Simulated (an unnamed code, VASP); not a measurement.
**Na2CaAs4O12 (P4/nbm) in two plane-wave programs**

Wanted: the spread between two codes on one cell, functional and k mesh. Of the first pair: The structure shown is the start of the unnamed-code relaxation below; VASP solves that cell, so the two are compared at the walk's first step.

Calculated with the unnamed code; plane waves, with VASP 6.6.1 beside it; PBEsol.

## (1) The starting structure

The structure is tetragonal, space group P4/nbm (No. 125). The conventional cell has a = 10.131 Å, b = 10.131 Å, c = 5.240 Å, α = 90.00°, β = 90.00°, γ = 90.00°. Na has 6 O at 2.32 to 2.65 Å nearest. Nearest to Ca lie 8 O at 2.49 Å. As has 4 O at 1.67 to 1.81 Å nearest. Nearest to O lie 2 As at 1.81 Å and 1 Na at 2.65 Å. Nearest to O lie 1 As at 1.67 Å and 1 Na at 2.32 Å and 1 Ca at 2.49 Å. Farther neighbours and most contacts between anions are not listed.

## (2) the unnamed code: relaxation, PBEsol

The unnamed code runs on its default PAW (the set named soft_2) files.

The two programs are compared at the cell with which this relaxation starts, whose forces are those of its first step.

input.yaml

```yaml
crystal:
  lattice:
    - [10.131248, 0.0, 0.0]
    - [0.0, 10.131248, 0.0]
    - [0.0, 0.0, 5.239611]
  atoms:
    - { symbol: Na, position: [0.75, 0.25, 0.0] }
    - { symbol: Na, position: [0.25, 0.25, 0.0] }
    - { symbol: Na, position: [0.25, 0.75, 0.0] }
    - { symbol: Na, position: [0.75, 0.75, 0.0] }
    - { symbol: Ca, position: [0.0, 0.0, 0.0] }
    - { symbol: Ca, position: [0.5, 0.5, 0.0] }
    - { symbol: As, position: [0.0, 0.72708, 0.5] }
    - { symbol: As, position: [0.77292, 0.5, 0.5] }
    - { symbol: As, position: [0.5, 0.77292, 0.5] }
    - { symbol: As, position: [0.72708, 0.0, 0.5] }
    - { symbol: As, position: [0.5, 0.22708, 0.5] }
    - { symbol: As, position: [0.0, 0.27292, 0.5] }
    - { symbol: As, position: [0.27292, 0.0, 0.5] }
    - { symbol: As, position: [0.22708, 0.5, 0.5] }
    - { symbol: O, position: [0.884137, 0.615863, 0.348138] }
    - { symbol: O, position: [0.194438, 0.928417, 0.743931] }
    - { symbol: O, position: [0.615863, 0.884137, 0.651862] }
    - { symbol: O, position: [0.694438, 0.571583, 0.743931] }
    - { symbol: O, position: [0.305562, 0.428417, 0.743931] }
    - { symbol: O, position: [0.928417, 0.805562, 0.743931] }
    - { symbol: O, position: [0.615863, 0.115863, 0.348138] }
    - { symbol: O, position: [0.305562, 0.571583, 0.256069] }
    - { symbol: O, position: [0.571583, 0.305562, 0.743931] }
    - { symbol: O, position: [0.071583, 0.805562, 0.256069] }
    - { symbol: O, position: [0.571583, 0.694438, 0.256069] }
    - { symbol: O, position: [0.884137, 0.384137, 0.651862] }
    - { symbol: O, position: [0.928417, 0.194438, 0.256069] }
    - { symbol: O, position: [0.384137, 0.115863, 0.651862] }
    - { symbol: O, position: [0.071583, 0.194438, 0.743931] }
    - { symbol: O, position: [0.428417, 0.305562, 0.256069] }
    - { symbol: O, position: [0.428417, 0.694438, 0.743931] }
    - { symbol: O, position: [0.805562, 0.071583, 0.743931] }
    - { symbol: O, position: [0.115863, 0.615863, 0.651862] }
    - { symbol: O, position: [0.805562, 0.928417, 0.256069] }
    - { symbol: O, position: [0.194438, 0.071583, 0.256069] }
    - { symbol: O, position: [0.115863, 0.384137, 0.348138] }
    - { symbol: O, position: [0.694438, 0.428417, 0.256069] }
    - { symbol: O, position: [0.384137, 0.884137, 0.348138] }
basis:
  ecutwfc: 420
  xc_grid: 2
hamiltonian:
  xc: pbesol
kpoints:
  mp_grid: { grid: [3, 3, 5] }
scf:
  occupations: { method: fermi_dirac, width: 0.01 }
  max_iter: 150
output:
  forces: true
  stress: true
relax:
  f_tol: 0.01
  max_steps: 60
  cell: {}
checkpoint:
  write: "../pbesol.run"
  compress: false
  write_wavefunctions: false
  write_every: 100000
```

The run is started by

```sh
> dft run input.yaml --threads 4 --pin off --max-ram 6594MiB --backend cpu --events-out ev --progress --plain --runs-dir out
```

Numbers of over 12 decimals in the logs are rounded to 6 here.

Log:

```text
Engine: dft, x86_64-unknown-linux-gnu
Pseudopotentials: kind: paw
Pseudopotential: Na, paw, valence charge 9, recommended cutoff 420 eV (normal), Na.paw
Pseudopotential: Ca, paw, valence charge 10, recommended cutoff 420 eV (normal), Ca.paw
Pseudopotential: As, paw, valence charge 15, recommended cutoff 420 eV (normal), As.paw
Pseudopotential: O, paw, valence charge 6, recommended cutoff 420 eV (normal), O.paw
Functional definition: PBEsol
  exchange = pbesol_x
  correlation = pbesol_c
Crystal: 38 atoms, lattice volume = 537.805 Å³
Basis set: ecut = 420 eV, 10485 PW (Γ), exchange–correlation on 144×144×72 points (8 copies of the dense FFT grid, shifted against one another)
Bands: 198, of which v1, the nominal top of the filled ones, is band 160 counted from 1 (159 counted from 0)
Symmetry: 16 space group operations
Space group: P4/nbm (ITA 125), of the structure as read, at distance tolerance 8.1e-5 Å
k-points: 9 of 45
Non-local potential: Na, projectors of the file, l = 0: 3, l = 1: 2, l = 2: 1
Non-local potential: Ca, projectors of the file, l = 0: 3, l = 1: 2, l = 2: 2
Non-local potential: As, projectors of the file, l = 0: 2, l = 1: 2, l = 2: 3, l = 3: 1
Non-local potential: O, projectors of the file, l = 0: 2, l = 1: 2, l = 2: 1
PAW form: soft (Blöchl's): semilocal exchange-correlation on the pseudo side does not see the compensation charge
PAW frozen core: Na, regenerated for the run's functional, and the local potential with it (the file was generated under x = pbe(κ = 0.804, μ = 0.219515), c = pbe(β = 0.066725))
PAW frozen core: Ca, regenerated for the run's functional, and the local potential with it (the file was generated under x = pbe(κ = 0.804, μ = 0.219515), c = pbe(β = 0.066725))
PAW frozen core: As, regenerated for the run's functional, and the local potential with it (the file was generated under x = pbe(κ = 0.804, μ = 0.219515), c = pbe(β = 0.066725))
PAW frozen core: O, regenerated for the run's functional, and the local potential with it (the file was generated under x = pbe(κ = 0.804, μ = 0.219515), c = pbe(β = 0.066725))
PAW one-centre angular grid: Na, 110 points (default); XC on 64 Gauss nodes
PAW one-centre angular grid: Ca, 110 points (default); XC on 64 Gauss nodes
PAW one-centre angular grid: As, 590 points (default); XC on 64 Gauss nodes
PAW one-centre angular grid: O, 110 points (default); XC on 64 Gauss nodes
Initial density: superposition of atomic densities (neutral atoms: chi_scale 0, normalization atom), corrected by the library's trained network
Initial wavefunctions: pseudopotential atomic-orbital guess
Functional: x = pbesol(κ = 0.804, μ = 0.123457), c = pbesol(β = 0.046)
SCF iter   1: F=—  HF=-61456.748236 eV  |F-HF|=—  |Δ(HF+E_count)|=         —  Δρ=1.23e-2  dr2=6.66e-1  ethr=1.77e-3  ⟨swp⟩=5.7  Hψ=7421  notcnv=0  defer=208
preconditioner: auto → Resta (q_TF=auto, 2.502 Å⁻¹)  ε∞=3.3  [insulator: Δε(μ)=2.489 eV  Ē_g=15.829 eV  σ=0.010 eV  W_gap=1.00  n_scr=132 (ndim 8)  ℏωp=24.2 eV  f_vac=0.151  D(μ)=0.00/eV (n_scr^D=0)  ε∞_Penn≈3.3]
SCF iter   2: F=—  HF=-61456.571245 eV  |F-HF|=—  |Δ(HF+E_count)|=   1.77e-1  Δρ=2.41e-3  dr2=2.12e-2  ethr=2.08e-4  ⟨swp⟩=2.1  Hψ=2825  notcnv=0  defer=287
SCF iter   3: F=—  HF=-61456.568090 eV  |F-HF|=—  |Δ(HF+E_count)|=   3.15e-3  Δρ=9.24e-4  dr2=4.32e-3  ethr=6.63e-6  ⟨swp⟩=2.8  Hψ=2947  notcnv=0  defer=287
SCF iter   4: F=—  HF=-61456.568684 eV  |F-HF|=—  |Δ(HF+E_count)|=   5.94e-4  Δρ=5.28e-4  dr2=1.46e-3  ethr=1.35e-6  ⟨swp⟩=2.0  Hψ=2198  notcnv=0  defer=287
SCF iter   5: F=—  HF=-61456.568854 eV  |F-HF|=—  |Δ(HF+E_count)|=   1.70e-4  Δρ=1.38e-4  dr2=1.27e-4  ethr=4.57e-7  ⟨swp⟩=2.0  Hψ=2300  notcnv=0  defer=287
SCF iter   6: F=—  HF=-61456.568895 eV  |F-HF|=—  |Δ(HF+E_count)|=   4.08e-5  Δρ=5.59e-5  dr2=2.04e-5  ethr=3.96e-8  ⟨swp⟩=2.0  Hψ=2846  notcnv=0  defer=287
SCF iter   7: F=—  HF=-61456.569271 eV  |F-HF|=—  |Δ(HF+E_count)|=   3.77e-4  Δρ=1.30e-5  dr2=1.46e-6  ethr=6.38e-9  ⟨swp⟩=2.0  Hψ=2362  notcnv=0  defer=287
SCF iter   8: F=—  HF=-61456.569274 eV  |F-HF|=—  |Δ(HF+E_count)|=   3.01e-6  Δρ=4.74e-6  dr2=1.55e-7  ethr=4.55e-10  ⟨swp⟩=2.0  Hψ=2933  notcnv=0  defer=287
SCF iter   9: F=-61456.569275 eV  HF=-61456.569275 eV  |F-HF|=2.69e-8  |Δ(HF+E_count)|=   3.42e-7  Δρ=1.19e-6  dr2=1.01e-8  ethr=3.13e-11  ⟨swp⟩=4.0  Hψ=4951  notcnv=0
SCF 1 converged in 9 iterations: F = -61456.569275 eV  dr2 = 1.01e-8
  greatest PAW one-centre occupation: 1.000 electrons in one spin orbital (limit 2), on the As atom at site 9 (counted from 0), in its partial waves of l = 2
relax step   1: F+E_penalty+E_count = -61456.56927481 eV  Δ(F+E_penalty+E_count) = +0.000e0 eV  max|allowed force component| = 5.291e-1 eV/Å  Δτ_max = 0.0000 Å  P = -5.174 GPa  Ω = 537.805 Å³  (9 SCF iters, dr2 threshold 1.00e-7 eV, accepted)
[...]
relax step   7: F+E_penalty+E_count = -61456.98965870 eV  Δ(F+E_penalty+E_count) = -1.022e-2 eV  max|allowed force component| = 8.045e-3 eV/Å  Δτ_max = 0.0036 Å  P = +0.025 GPa  Ω = 510.045 Å³  energy of the carried Pulay correction = +8.423e-3 eV  (7 SCF iters, dr2 threshold 1.70e-7 eV, accepted)
[...]
relax step   8: F+E_penalty+E_count = -61456.98203048 eV  Δ(F+E_penalty+E_count) = +7.628e-3 eV  max|allowed force component| = 7.871e-3 eV/Å  Δτ_max = 0.0000 Å  P = +0.009 GPa  Ω = 510.045 Å³  stress off target by 1.05e-2 GPa  SCF on the basis re-selected at this cell (its energy is not comparable with the rows above)  (6 SCF iters)
basis re-selected at this cell: Δ(F+E_penalty+E_count) = +7.628e-3 eV, ΔP = -0.015 GPa vs the last step (what re-selecting the basis moved, of the pressure what is left beyond the Pulay correction that the steps carried, after the strain that the cell walked since its last selection, with what the two solves' SCF thresholds leave and, on support functions, any second-order correction that the steps lacked; it is no m [...]
SCF converged after 6 iterations
Free energy (F): -61456.982030 eV
Harris-Foulkes:  -61456.982030 eV  (|F-HF|=5.09e-11)
Internal energy: -61456.982030 eV  (E = F + TS)
E sigma→0 (E₀):  -61456.982030 eV
Fermi energy:    6.044575 eV
--- Per-component energies (eV) ---
  E_band       = -3946.460992
  E_kinetic    = 6056.111376
  E_local      = -33921.816215  (includes V_loc(G=0)·N_el)
  E_nonlocal   = -3538.368720
  E_hartree    = 15120.130849
  E_xc         = -2788.129780
  E_vxc        = -3399.199654  (∫ρ·V_xc dr)
  E_paw        = -20743.658849  (= ΣΔE_a)
  E_vpaw       = 616.493171  (= ΣTr[D̂ρ^β])
  E_aug_tail   = 0.058285  (compensation charges beyond the density's cutoff)
  E_ewald      = -21650.343679
  E_core_change = 9.034703  (= ΣΔE_core)
  E_smearing   = -0.000000  (= −TS)
  E_closure    = 0.000000  (closes the sum)
  Σ components = -61456.982030   (vs F -61456.982030, Δ=0.00e0)
--- Forces (eV/Å), atoms counted from 1 ---
  atom   1  Na     0.00000000     0.00000000     0.00000000
  atom   2  Na     0.00000000     0.00000000     0.00000000
  atom   3  Na     0.00000000     0.00000000    -0.00000000
  atom   4  Na     0.00000000     0.00000000    -0.00000000
  atom   5  Ca     0.00000000     0.00000000    -0.00000000
  atom   6  Ca     0.00000000     0.00000000     0.00000000
  atom   7  As    -0.00000000     0.00787066    -0.00000000
  atom   8  As    -0.00787066     0.00000000     0.00000000
  atom   9  As     0.00000000    -0.00787066     0.00000000
  atom  10  As     0.00787066    -0.00000000     0.00000000
  atom  11  As    -0.00000000     0.00787066     0.00000000
  atom  12  As     0.00000000    -0.00787066    -0.00000000
  atom  13  As    -0.00787066     0.00000000    -0.00000000
  atom  14  As     0.00787066    -0.00000000     0.00000000
  atom  15  O     -0.00066233     0.00066233    -0.00457334
  atom  16  O      0.00291183    -0.00445893     0.00253498
  atom  17  O      0.00066233    -0.00066233     0.00457334
  atom  18  O      0.00291183     0.00445893     0.00253498
  atom  19  O     -0.00291183    -0.00445893     0.00253498
  atom  20  O     -0.00445893    -0.00291183     0.00253498
  atom  21  O      0.00066233     0.00066233    -0.00457334
  atom  22  O     -0.00291183     0.00445893    -0.00253498
  atom  23  O      0.00445893    -0.00291183     0.00253498
  atom  24  O      0.00445893    -0.00291183    -0.00253498
[...]
atom  31  O     -0.00445893     0.00291183     0.00253498
  atom  32  O     -0.00291183     0.00445893     0.00253498
  atom  33  O      0.00066233     0.00066233     0.00457334
  atom  34  O     -0.00291183    -0.00445893    -0.00253498
  atom  35  O      0.00291183     0.00445893    -0.00253498
  atom  36  O      0.00066233    -0.00066233    -0.00457334
  atom  37  O      0.00291183    -0.00445893    -0.00253498
  atom  38  O     -0.00066233    -0.00066233    -0.00457334
  max |Σ_I F_I| component: 6.07e-18 eV/Å
--- Stress (GPa, compression-positive) ---
        0.010491      -0.000000       0.000000
       -0.000000       0.010491       0.000000
        0.000000       0.000000       0.006714
  P = ⅓ Tr σ = 0.0092 GPa (0.092 kbar)
--- Relaxed structure (6 steps of the walk, 6 accepted, 2 SCFs on fresh bases) ---
  F+E_penalty+E_count = -61456.98203048 eV   max|allowed force component| = 7.871e-3 eV/Å   (the final SCF, on the basis selected at the relaxed cell)
  cell:  # Å, volume = 510.0450 Å³
    - [9.928536, 0, 0.0]
    - [0, 9.928536, 0.0]
    - [0.0, 0.0, 5.174138]
  atoms:
    - { symbol: Na, position: [0.75, 0.25, 0] }
    - { symbol: Na, position: [0.25, 0.25, 0] }
    - { symbol: Na, position: [0.25, 0.75, 0] }
    - { symbol: Na, position: [0.75, 0.75, 0] }
    - { symbol: Ca, position: [0, 1.2208233632391762e-19, 0] }
    - { symbol: Ca, position: [0.5, 0.5, 0] }
    - { symbol: As, position: [0, 0.728546, 0.5] }
    - { symbol: As, position: [0.771454, 0.5, 0.5] }
    - { symbol: As, position: [0.5, 0.771454, 0.5] }
    - { symbol: As, position: [0.728546, 1.2208233632391748e-19, 0.5] }
    - { symbol: As, position: [0.5, 0.228546, 0.5] }
    - { symbol: As, position: [0, 0.271454, 0.5] }
    - { symbol: As, position: [0.271454, 1.220823363239175e-19, 0.5] }
    - { symbol: As, position: [0.228546, 0.5, 0.5] }
    - { symbol: O, position: [0.883989, 0.616011, 0.347835] }
    - { symbol: O, position: [0.192965, 0.927161, 0.743437] }
    - { symbol: O, position: [0.616011, 0.883989, 0.652165] }
    - { symbol: O, position: [0.692965, 0.572839, 0.743437] }
    - { symbol: O, position: [0.307035, 0.427161, 0.743437] }
    - { symbol: O, position: [0.927161, 0.807035, 0.743437] }
    - { symbol: O, position: [0.616011, 0.116011, 0.347835] }
    - { symbol: O, position: [0.307035, 0.572839, 0.256563] }
    - { symbol: O, position: [0.572839, 0.307035, 0.743437] }
    - { symbol: O, position: [0.072839, 0.807035, 0.256563] }
    - { symbol: O, position: [0.572839, 0.692965, 0.256563] }
    - { symbol: O, position: [0.883989, 0.383989, 0.652165] }
    - { symbol: O, position: [0.927161, 0.192965, 0.256563] }
    - { symbol: O, position: [0.383989, 0.116011, 0.652165] }
    - { symbol: O, position: [0.072839, 0.192965, 0.743437] }
    - { symbol: O, position: [0.427161, 0.307035, 0.256563] }
    - { symbol: O, position: [0.427161, 0.692965, 0.743437] }
    - { symbol: O, position: [0.807035, 0.072839, 0.743437] }
    - { symbol: O, position: [0.116011, 0.616011, 0.652165] }
    - { symbol: O, position: [0.807035, 0.927161, 0.256563] }
    - { symbol: O, position: [0.192965, 0.072839, 0.256563] }
    - { symbol: O, position: [0.116011, 0.383989, 0.347835] }
    - { symbol: O, position: [0.692965, 0.427161, 0.256563] }
    - { symbol: O, position: [0.383989, 0.883989, 0.347835] }
```

Run time: 2.7 min. Hardware: 4 threads of Intel Xeon Platinum 8488C (Sapphire Rapids), shared host; peak memory 2.7 GiB.

## (3) VASP: single point, PBEsol, start cell, pair 1

The same cell, functional, mesh and smearing now go to VASP, with its own data sets.

Lines of VASP's logs that name or quote its potential files are left out.

INCAR

```
SYSTEM = Na2CaAs4O12
PREC = Accurate
ENCUT = 520
EDIFF = 1E-06
NELM = 120
ISMEAR = -1
SIGMA = 0.01
LREAL = Auto
ALGO = Normal
GGA = PS
NBANDS = 144
LORBIT = 11
LWAVE = .FALSE.
LCHARG = .FALSE.
ISIF = 2
LASPH = .TRUE.
GGA_COMPAT = .FALSE.
EFERMI = MIDGAP
KPAR = 4
```

POSCAR

```
Na2CaAs4O12
1.0
   10.1312480000      0.0000000000      0.0000000000
    0.0000000000     10.1312480000      0.0000000000
    0.0000000000      0.0000000000      5.2396110000
Na Ca As O
4 2 8 24
Direct
    0.7500000000      0.2500000000      0.0000000000
    0.2500000000      0.2500000000      0.0000000000
    0.2500000000      0.7500000000      0.0000000000
    0.7500000000      0.7500000000      0.0000000000
    0.0000000000      0.0000000000      0.0000000000
    0.5000000000      0.5000000000      0.0000000000
    0.0000000000      0.7270800202      0.5000000000
    0.7729199798      0.5000000000      0.5000000000
    0.5000000000      0.7729199798      0.5000000000
    0.7270800202      0.0000000000      0.5000000000
    0.5000000000      0.2270800202      0.5000000000
    0.0000000000      0.2729199798      0.5000000000
    0.2729199798      0.0000000000      0.5000000000
    0.2270800202      0.5000000000      0.5000000000
    0.8841369790      0.6158630210      0.3481380583
    0.1944380396      0.9284170124      0.7439309903
    0.6158630210      0.8841369790      0.6518619417
    0.6944380396      0.5715829876      0.7439309903
    0.3055619604      0.4284170124      0.7439309903
    0.9284170124      0.8055619604      0.7439309903
    0.6158630210      0.1158630210      0.3481380583
    0.3055619604      0.5715829876      0.2560690097
    0.5715829876      0.3055619604      0.7439309903
    0.0715829876      0.8055619604      0.2560690097
    0.5715829876      0.6944380396      0.2560690097
    0.8841369790      0.3841369790      0.6518619417
    0.9284170124      0.1944380396      0.2560690097
    0.3841369790      0.1158630210      0.6518619417
    0.0715829876      0.1944380396      0.7439309903
    0.4284170124      0.3055619604      0.2560690097
    0.4284170124      0.6944380396      0.7439309903
    0.8055619604      0.0715829876      0.7439309903
    0.1158630210      0.6158630210      0.6518619417
    0.8055619604      0.9284170124      0.2560690097
    0.1944380396      0.0715829876      0.2560690097
    0.1158630210      0.3841369790      0.3481380583
    0.6944380396      0.4284170124      0.2560690097
    0.3841369790      0.8841369790      0.3481380583
```

KPOINTS

```
Automatic mesh
0
Gamma
3 3 5
0 0 0
```

PAW data sets: Na_pv, Ca_sv, As and O (PBE family, release 64).

The run is started by

```sh
> mpirun -np 4 vasp_std
```

Log:

```text
[banner, memory and clock lines left out]
running    4 mpi-ranks, on    1 nodes
[...]
|                                                                             |
|               ----> ADVICE to this user running VASP <----                  |
|                                                                             |
|     You enforced a specific xc type in the INCAR file but a different       |
|     [... a line on the potential file left out ...]
|     I HOPE YOU KNOW WHAT YOU ARE DOING!                                     |
|                                                                             |

 LDA part: xc-table for (Slater+PW92), standard interpolation
 POSCAR, INCAR and KPOINTS ok, starting setup
[...]
entering main loop
       N       E                     dE             d eps       ncg     rms          rms(c)
DAV:   1     0.228348243970E+04    0.22835E+04   -0.11527E+05  2592   0.162E+03
DAV:   2     0.460351794189E+02   -0.22374E+04   -0.21258E+04  2992   0.415E+02
DAV:   3    -0.255459032237E+03   -0.30149E+03   -0.29601E+03  3080   0.169E+02
DAV:   4    -0.272278250189E+03   -0.16819E+02   -0.16625E+02  3592   0.428E+01
[...]
DAV:  15    -0.237170718665E+03   -0.88865E-05   -0.38897E-05  3264   0.221E-02    0.898E-03
DAV:  16    -0.237170724216E+03   -0.55513E-05   -0.10130E-05  3000   0.106E-02    0.593E-03
DAV:  17    -0.237170725102E+03   -0.88618E-06   -0.35711E-06  2696   0.525E-03
   1 F= -.23717073E+03 E0= -.23717073E+03  d E =0.000000E+00
```

From OUTCAR (step 3):

```text
  Total      -11.3164396    -11.3164396    -11.2457399      0.0000000      0.0000000      0.0000000
  in kB      -33.7128489    -33.7128489    -33.5022271      0.0000000      0.0000000      0.0000000
  external PRESSURE =     -33.6426416 kB  Pullay stress =       0.0000000 kB

 POSITION                                       TOTAL-FORCE (eV/Angst)
 -----------------------------------------------------------------------------------
      7.59844      2.53281      0.00000        -0.000000      0.000000     -0.000000
      2.53281      2.53281      0.00000        -0.000000      0.000000     -0.000000
      2.53281      7.59844      0.00000        -0.000000      0.000000     -0.000000
      7.59844      7.59844      0.00000        -0.000000      0.000000     -0.000000
      0.00000      0.00000      0.00000        -0.000000      0.000000     -0.000000
      5.06562      5.06562      0.00000        -0.000000      0.000000     -0.000000
      0.00000      7.36623      2.61981        -0.000000      0.014060     -0.000000
      7.83064      5.06562      2.61981        -0.014060      0.000000     -0.000000
      5.06562      7.83064      2.61981        -0.000000     -0.014060     -0.000000
      7.36623      0.00000      2.61981         0.014060      0.000000     -0.000000
      5.06562      2.30060      2.61981        -0.000000      0.014060     -0.000000
      0.00000      2.76502      2.61981        -0.000000     -0.014060     -0.000000
      2.76502      0.00000      2.61981        -0.014060      0.000000     -0.000000
      2.30060      5.06562      2.61981         0.014060      0.000000     -0.000000
[...]
-----------------------------------------------------------------------------------
    total drift:                                0.000000      0.000000     -0.000000

  FREE ENERGIE OF THE ION-ELECTRON SYSTEM (eV)
  ---------------------------------------------------
  free  energy   TOTEN  =      -237.1707251025 eV

  energy  without entropy=     -237.1707251025  energy(sigma->0) =     -237.17072510

[... 3 further parts left out ...]
[key lines of the parts left out:]
E-fermi :   1.7372
```

The run ends at a pressure of -3.36 GPa, with forces up to 0.21 eV/Å.

(Part 1 of 2 ends here.)

[Lines on the potential files, build, host, timing and source positions are cut from VASP's logs without a mark.]

[Logs are printed without paths, hosts, clocks, repeated set-up lines and the standing remarks that a program may print on its own settings, such as how far it seeks lower states.]

[Hosts, paths, dates, database ids (printed as entryN), source tags and the programs' standing remarks are cut or masked in the printed files.]

[VASP runs that did not converge can be left out without a line of their own.]
